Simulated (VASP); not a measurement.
# YIn3 (Pm-3m) in VASP: further runs

Runs on YIn3. Level: r2SCAN. Tasks: single point.

Program: VASP 6.6.1. These are calculated values, not measurements. Logs are shortened: lines on timing, memory, paths and dates and some standing lists are left out, and cuts for length are marked.

## 1. The cell of the first run

The structure is cubic, space group Pm-3m (No. 221). The conventional cell has a = 4.661 Å, b = 4.661 Å, c = 4.661 Å, α = 90.00°, β = 90.00°, γ = 90.00°. Y (site symmetry m-3m) has 12 In at 3.30 Å within 4.3 Å. Within 4.3 Å of In (site symmetry 4/mmm) lie 4 Y at 3.30 Å and 8 In at 3.30 Å.

## 2. Single point, r2SCAN

Input file POSCAR:

```
YIn3
1.0
    4.6605332576      0.0000000000      0.0000000000
    0.0000000000      4.6605332576      0.0000000000
    0.0000000000      0.0000000000      4.6605332576
Y In
1 3
Direct
    0.0000000000      0.0000000000      0.0000000000
    0.0000000000      0.5000000000      0.5000000000
    0.5000000000      0.0000000000      0.5000000000
    0.5000000000      0.5000000000      0.0000000000
```

Input file INCAR.step1:

```
ALGO = Normal ; EDIFF = 1E-4
ENCUT = 520 ; GGA = PE
ISMEAR = -1 ; LASPH = True
LCHARG = False ; LREAL = False
LWAVE = True ; NBANDS = 33
NELM = 80 ; PREC = Accurate
SIGMA = 0.15
```

Input file INCAR.step2:

```
ALGO = Normal ; EDIFF = 1E-6
ENCUT = 520 ; ISIF = 2
ISMEAR = -1 ; ISTART = 1
LASPH = True ; LCHARG = True
LELF = True ; LMIXTAU = True
LREAL = False ; LVHAR = True
LWAVE = False ; METAGGA = R2SCAN
NBANDS = 33 ; NELM = 80
PREC = Accurate ; SIGMA = 0.15
```

Input file KPOINTS:

```
k-points
0
Gamma
  5 5 5
```

Potentials or basis: VASP PAW PBE potentials, release 64 (Y_sv, In_d).

Run with:

```bash
$ cat potpaw_PBE.64/Y_sv/POTCAR potpaw_PBE.64/In_d/POTCAR > POTCAR
$ cp INCAR.step1 INCAR
$ mpirun -np 1 vasp_std > vasp.out
$ cp INCAR.step2 INCAR
$ mpirun -np 1 vasp_std > vasp.out
```

OUTCAR:

```text
EDIFF = 1E-6
   ENCUT = 520
   ISIF = 2
   ISMEAR = -1
   ISTART = 1
   LASPH = True
   LREAL = False
   METAGGA = R2SCAN
   NELM = 80
   PREC = Accurate

 ion  position               nearest neighbor table
   1  0.000  0.000  0.000-   2 3.30   3 3.30   4 3.30   2 3.30   3 3.30   2 3.30   4 3.30   2 3.30
                             3 3.30   4 3.30   3 3.30   4 3.30
   2  0.000  0.500  0.500-   1 3.30   3 3.30   4 3.30   1 3.30   4 3.30   1 3.30   3 3.30   1 3.30
                             3 3.30   4 3.30   4 3.30   3 3.30
   3  0.500  0.000  0.500-   1 3.30   2 3.30   4 3.30   1 3.30   4 3.30   2 3.30   4 3.30   4 3.30
                             1 3.30   2 3.30   1 3.30   2 3.30
   4  0.500  0.500  0.000-   1 3.30   2 3.30   3 3.30   2 3.30   3 3.30   1 3.30   3 3.30   3 3.30
                             1 3.30   2 3.30   2 3.30   1 3.30

  LATTYP: Found a simple cubic cell.
 ALAT       =     4.6605332576

  Lattice vectors:

 A1 = (   4.6605332576,   0.0000000000,   0.0000000000)
 A2 = (   0.0000000000,   4.6605332576,   0.0000000000)
 A3 = (   0.0000000000,   0.0000000000,   4.6605332576)

Analysis of symmetry for initial positions (statically):
=====================================================================
 Subroutine PRICEL returns:
 Original cell was already a primitive cell.

 Routine SETGRP: Setting up the symmetry group for a
 simple cubic supercell.

 Subroutine GETGRP returns: Found 48 space group operations
 (whereof 48 operations were pure point group operations)
 out of a pool of 48 trial point group operations.

The static configuration has the point symmetry O_h .

Analysis of symmetry for dynamics (positions and initial velocities):
=====================================================================
 Subroutine PRICEL returns:
 Original cell was already a primitive cell.

 Routine SETGRP: Setting up the symmetry group for a
 simple cubic supercell.

 Subroutine GETGRP returns: Found 48 space group operations
 (whereof 48 operations were pure point group operations)
 out of a pool of 48 trial point group operations.

The dynamic configuration has the point symmetry O_h .

 Subroutine INISYM returns: Found 48 space group operations
 (whereof 48 operations are pure point group operations),
 and found     1 'primitive' translations

----------------------------------------------------------------------------------------

                                     Primitive cell

  volume of cell :     101.2294

  direct lattice vectors                    reciprocal lattice vectors
     4.660533258  0.000000000  0.000000000     0.214567721  0.000000000  0.000000000
     0.000000000  4.660533258  0.000000000     0.000000000  0.214567721  0.000000000
     0.000000000  0.000000000  4.660533258     0.000000000  0.000000000  0.214567721

  length of vectors
     4.660533258  4.660533258  4.660533258     0.214567721  0.214567721  0.214567721

  position of ions in fractional coordinates (direct lattice)
     0.000000000  0.000000000  0.000000000
     0.000000000  0.500000000  0.500000000
     0.500000000  0.000000000  0.500000000
     0.500000000  0.500000000  0.000000000

  ion indices of the primitive-cell ions
   primitive index   ion index
                 1           1
                 2           2
                 3           3
                 4           4

----------------------------------------------------------------------------------------

 KPOINTS: k-points

Automatic generation of k-mesh.
 Grid dimensions read from file:
 generate k-points for:    5    5    5

 Generating k-lattice:

  Cartesian coordinates                     Fractional coordinates (reciprocal lattice)
     0.042913544  0.000000000  0.000000000     0.200000000  0.000000000  0.000000000
     0.000000000  0.042913544  0.000000000     0.000000000  0.200000000  0.000000000
     0.000000000  0.000000000  0.042913544     0.000000000  0.000000000  0.200000000

  Length of vectors
     0.042913544  0.042913544  0.042913544

  Shift w.r.t. Gamma in fractional coordinates (k-lattice)
     0.000000000  0.000000000  0.000000000

 Subroutine IBZKPT returns following result:
 ===========================================

 Found     10 irreducible k-points:

 Following reciprocal coordinates:
            Coordinates               Weight
  0.000000  0.000000  0.000000      1.000000
  0.200000  0.000000  0.000000      6.000000
  0.400000  0.000000  0.000000      6.000000
  0.200000  0.200000  0.000000     12.000000
  0.400000  0.200000  0.000000     24.000000
  0.400000  0.400000  0.000000     12.000000
  0.200000  0.200000  0.200000      8.000000
  0.400000  0.200000  0.200000     24.000000
  0.400000  0.400000  0.200000     24.000000
  0.400000  0.400000  0.400000      8.000000
   k-points           NKPTS =     10   k-points in BZ     NKDIM =     10   number of bands    NBANDS=     33
   number of dos      NEDOS =    301   number of ions     NIONS =      4
   total plane-waves  NPLWV =  46656
   dimension x,y,z NGX =    36 NGY =   36 NGZ =   36
   dimension x,y,z NGXF=    72 NGYF=   72 NGZF=   72
   ions per type =               1   3
   NGX,Y,Z   is equivalent  to a cutoff of  12.84, 12.84, 12.84 a.u.
   NGXF,Y,Z  is equivalent  to a cutoff of  25.68, 25.68, 25.68 a.u.
 SYSTEM =  unknown system
   PREC   = accura    normal or accurate (medium, high low for compatibility)
   ISTART =      1    job   : 0-new  1-cont  2-samecut
   ICHARG =      0    charge: 1-file 2-atom 10-const
   ISPIN  =      1    spin polarized calculation?
   LNONCOLLINEAR =      F non collinear calculations
   LSORBIT =      F    spin-orbit coupling
   LASPH  =      T    aspherical Exc in radial PAW
   ENCUT  =  520.0 eV  38.22 Ry    6.18 a.u.   8.67  8.67  8.67*2*pi/ulx,y,z
   NELM   =     80;   NELMIN=  2; NELMDL=  0     # of ELM steps
   EDIFF  = 0.1E-05   stopping-criterion for ELM
   LREAL  =      F    real-space projection
   EDIFFG = 0.1E-04   stopping-criterion for IOM
   NSW    =      0    number of steps for IOM
   IBRION =     -1    ionic relax: 0-MD 1-quasi-New 2-CG
   NFREE  =      0    steps in history (QN), initial steepest desc. (CG)
   ISIF   =      2    stress and relaxation
   ISYM   =      2    0-nonsym 1-usesym 2-fastsym
   POTIM  = 0.5000    time-step for ionic-motion
   TEBEG  =    0.0;   TEEND  =   0.0 temperature during run
   PSTRESS=    0.0 pullay stress
   NELECT =      50.0000    total number of electrons
   NUPDOWN=      -1.0000    fix difference up-down
   EMIN   =  10.00;   EMAX   =-10.00  energy-range for DOS
   EFERMI =   0.00;   METHOD = LEGACY
   ISMEAR =    -1;   SIGMA  =   0.15  broadening in eV -4-tet -1-fermi 0-gaus
   EFERMI_NEDOS =   21; number of points for ismear=-14 and -15
   IALGO  =     38    algorithm
   IMIX   =      4    mixing-type and parameters
     AMIX     =   0.40;   BMIX     =  1.00
     AMIX_MAG =   1.60;   BMIX_MAG =  1.00
  volume/ion in A,a.u.               =      25.31       170.78
  Fermi-wavevector in a.u.,A,eV,Ry     =   1.294084  2.445465 22.785052  1.674654
  Thomas-Fermi vector in A             =   2.425689
   LORBIT       =      0    0 simple, 1 ext, 2 COOP (PROOUT), +10 PAW based schemes
   METAGGA = R2SCAN    functional components
   LHFCALC =     F    Hartree Fock is set to
   AEXX    =    0.0000 exact exchange contribution
   IVDW    =     0    specifies the selected vdW correction
   LEPSILON=     F    determine dielectric tensor
   LRPA    =     F    only Hartree local field effects (RPA)
 non-spin polarized calculation
  energy-cutoff  :      520.00
  volume of cell :      101.23
 maximum number of plane-waves:      2777
 NGX is ok and might be reduce to    36
   NGX = 17   NGY = 17   NGZ = 17

 number of electron      49.9999964 magnetization

 Free energy of the ion-electron system (eV)
  ---------------------------------------------------
  ext. energy  EPLUGINS =         0.00000000
  ---------------------------------------------------
  free energy    TOTEN  =       -90.21376225 eV

  energy without entropy =      -90.07148382  energy(sigma->0) =      -90.14262303

 E-fermi :   7.0334     XC(G=0): -11.2862

 val. band max:        6.8722482616   @ k =   0.4000   0.4000   0.0000
 cond. band min:       7.0798087212   @ k =   0.4000   0.2000   0.0000
 fundamental gap:      0.2075604596
 Fermi energy:         7.0334174425

 k-point     1 :       0.0000    0.0000    0.0000
  band No.  band energies     occupation
      1     -37.4251      2.00000
      2     -16.7775      2.00000
      3     -16.7775      2.00000
      4     -16.7775      2.00000
      5      -8.2187      2.00000
      6      -8.2187      2.00000
[... 25 lines left out ...]
     32      11.1052      0.00000
     33      11.1052      0.00000

 k-point     2 :       0.2000    0.0000    0.0000
  band No.  band energies     occupation
      1     -37.4249      2.00000
      2     -16.7894      2.00000
      3     -16.7781      2.00000
      4     -16.7781      2.00000
      5      -8.2074      2.00000
      6      -8.1705      2.00000
[... 25 lines left out ...]
     32      11.9699      0.00000
     33      11.9699      0.00000

 k-point     3 :       0.4000    0.0000    0.0000
  band No.  band energies     occupation
      1     -37.4244      2.00000
      2     -16.8086      2.00000
      3     -16.7791      2.00000
      4     -16.7791      2.00000
      5      -8.1873      2.00000
      6      -8.0899      2.00000
[... 25 lines left out ...]
     32      11.4613      0.00000
     33      11.4613      0.00000

 k-point     4 :       0.2000    0.2000    0.0000
  band No.  band energies     occupation
      1     -37.4246      2.00000
      2     -16.7908      2.00000
      3     -16.7872      2.00000
      4     -16.7786      2.00000
      5      -8.1729      2.00000
      6      -8.1592      2.00000
[... 169 lines left out ...]
     32      12.0521      0.00000
     33      12.3066      0.00000

 k-point     9 :       0.4000    0.4000    0.2000
  band No.  band energies     occupation
      1     -37.4236      2.00000
      2     -16.8023      2.00000
      3     -16.8007      2.00000
      4     -16.7870      2.00000
      5      -8.0975      2.00000
      6      -8.0568      2.00000
[... 25 lines left out ...]
     32      11.5972      0.00000
     33      12.8637      0.00000

 k-point    10 :       0.4000    0.4000    0.4000
  band No.  band energies     occupation
      1     -37.4232      2.00000
      2     -16.7994      2.00000
      3     -16.7974      2.00000
      4     -16.7974      2.00000
      5      -8.1069      2.00000
      6      -8.0816      2.00000
[... 25 lines left out ...]
     32      11.6617      0.00000
     33      14.8077      0.00000

------------------------ aborting loop because EDIFF is reached ----------------------------------------

  FORCE on cell =-STRESS in cart. coord.  units (eV):
  Direction    XX          YY          ZZ          XY          YZ          ZX
  --------------------------------------------------------------------------------------
  -------------------------------------------------------------------------------------
  Total       -0.9676426     -0.9676426     -0.9676426     -0.0000000      0.0000000     -0.0000000
  in kB      -15.3150610    -15.3150610    -15.3150610     -0.0000000      0.0000000     -0.0000000
  external PRESSURE =     -15.3150610 kB  Pullay stress =       0.0000000 kB

 VOLUME and BASIS-vectors are now :
 -----------------------------------------------------------------------------
  energy-cutoff  :      520.00
  volume of cell :      101.23
      direct lattice vectors                 reciprocal lattice vectors
     4.660533258  0.000000000  0.000000000     0.214567721  0.000000000  0.000000000
     0.000000000  4.660533258  0.000000000     0.000000000  0.214567721  0.000000000
     0.000000000  0.000000000  4.660533258     0.000000000  0.000000000  0.214567721

 POSITION                                       TOTAL-FORCE (eV/Angst)
 -----------------------------------------------------------------------------------
      0.00000      0.00000      0.00000         0.000000      0.000000      0.000000
      0.00000      2.33027      2.33027         0.000000      0.000000      0.000000
      2.33027      0.00000      2.33027         0.000000      0.000000      0.000000
      2.33027      2.33027      0.00000         0.000000      0.000000      0.000000
 -----------------------------------------------------------------------------------
    total drift:                                0.000000      0.000000      0.000000

  FREE ENERGIE OF THE ION-ELECTRON SYSTEM (eV)
  ---------------------------------------------------
  free  energy   TOTEN  =       -90.2137622466 eV

  energy  without entropy=      -90.0714838181  energy(sigma->0) =      -90.14262303
```

Run time: 2 min. Hardware: 1 thread of Intel Xeon Platinum 8488C (Sapphire Rapids), shared host; peak memory 0.23 GiB.

What came out:

```
Free energy            : -90.2138 eV
Pressure               : -1.5 GPa
Band gap on the k mesh : zero (bands 25 and 26 overlap by 2.01 eV)
```

Levels at points of the mesh, in eV from the Fermi level:
```
           k point  band 21  band 22  band 23  band 24  band 25  band 26  band 27  band 28  band 29  band 30
(0.00, 0.00, 0.00)    -2.85    -2.85    -1.66    -1.66    -1.66     2.21     2.21     2.21     3.09     3.82
```

Caveat: the PAW data sets were made with another functional, which shifts forces and pressure a little; spin-orbit coupling is left out, which moves the levels of the heavy elements.

## 3. Single point, r2SCAN

This run uses another cell than the first one, of 26.28 Å³/atom.

Input file POSCAR:

```
YIn3
1.0
    4.7195336128      0.0000000000      0.0000000000
    0.0000000000      4.7195336128      0.0000000000
    0.0000000000      0.0000000000      4.7195336128
Y In
1 3
Direct
    0.0000000000      0.0000000000      0.0000000000
    0.0000000000      0.5000000000      0.5000000000
    0.5000000000      0.0000000000      0.5000000000
    0.5000000000      0.5000000000      0.0000000000
```

Input file INCAR.step1:

```
PREC = Accurate ; ENCUT = 520
ISMEAR = -1 ; SIGMA = 0.15
LREAL = F ; LASPH = T
NELM = 80 ; NBANDS = 33
GGA = PE ; ALGO = Normal
EDIFF = 1E-4 ; LWAVE = T
LCHARG = F
```

Input file INCAR.step2:

```
PREC = Accurate ; ENCUT = 520
EDIFF = 1E-7 ; ISMEAR = -1
SIGMA = 0.15 ; LREAL = F
LASPH = T ; NELM = 80
ALGO = Normal ; ISIF = 2
LWAVE = F ; LCHARG = F
METAGGA = R2SCAN ; LMIXTAU = T
NBANDS = 33 ; ISTART = 1
```

Input file KPOINTS:

```
Automatic mesh
0
Gamma
  5 5 5
```

Potentials or basis: VASP PAW PBE potentials, release 64 (Y_sv, In_d).

Run with:

```bash
$ cat potpaw_PBE.64/Y_sv/POTCAR potpaw_PBE.64/In_d/POTCAR > POTCAR
$ cp INCAR.step1 INCAR
$ mpirun -np 1 vasp_std > vasp.out
$ cp INCAR.step2 INCAR
$ mpirun -np 1 vasp_std > vasp.out
```

It took 2.4 min on 1 thread of Intel Xeon Platinum 8488C (Sapphire Rapids), shared host; peak memory 0.23 GiB.

It converged, with:

```
Free energy            : -90.1563 eV
Pressure               : -3.3 GPa
Band gap on the k mesh : zero (bands 25 and 26 overlap by 1.92 eV)
```

Levels at points of the mesh, in eV from the Fermi level:
```tsv
k point	band 22	band 23	band 24	band 25	band 26	band 27	band 28	band 29
(0.00, 0.00, 0.00)	-2.84	-1.58	-1.58	-1.58	2.16	2.16	2.16	3.00
```

Caveat: the cell stands under tension; the PAW data sets were made with another functional, which shifts forces and pressure a little; spin-orbit coupling is left out, which moves the levels of the heavy elements.

(Part 1 of 2 ends here.)
